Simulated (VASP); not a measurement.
LaRu2, 6 atoms in the cell. The structure is cubic, space group Fd-3m (No. 227). Conventional cell: a = 7.710 Å, b = 7.710 Å, c = 7.710 Å, α = 90.00°, β = 90.00°, γ = 90.00°. La (site symmetry -43m) is surrounded by 12 Ru at 3.20 Å and 4 La at 3.34 Å. Ru (site symmetry -3m) is surrounded by 6 Ru at 2.73 Å. 

```yaml
Program: VASP 6.6.1
Task: single point
Functional: PBE
Potentials_or_basis: VASP PAW PBE potentials, release 64 (La, Ru_pv)
Cutoff: 520 eV
k_mesh: 6 × 6 × 6
Occupations: gaussian, width 0.011 eV
Spin: no spin polarisation
Further_INCAR_settings: ALGO = Normal; EDIFF = 1e-07; NBANDS = 48
```

Potentials or basis: VASP PAW PBE potentials, release 64 (La, Ru_pv).

Launch:

```bash
$ cat potpaw_PBE.64/La/POTCAR potpaw_PBE.64/Ru_pv/POTCAR > POTCAR
$ mpirun -np 1 vasp_std > vasp.out
```

Hardware: 1 thread of Intel(R) Xeon(R) 6975P-C (Granite Rapids), on a shared host.

Estimate the wall time of this run.

Wall time 96 s on 1 thread of Intel(R) Xeon(R) 6975P-C (Granite Rapids) (shared host), peak memory 0.29 GiB. Counts: scf iterations 16, k points 16.
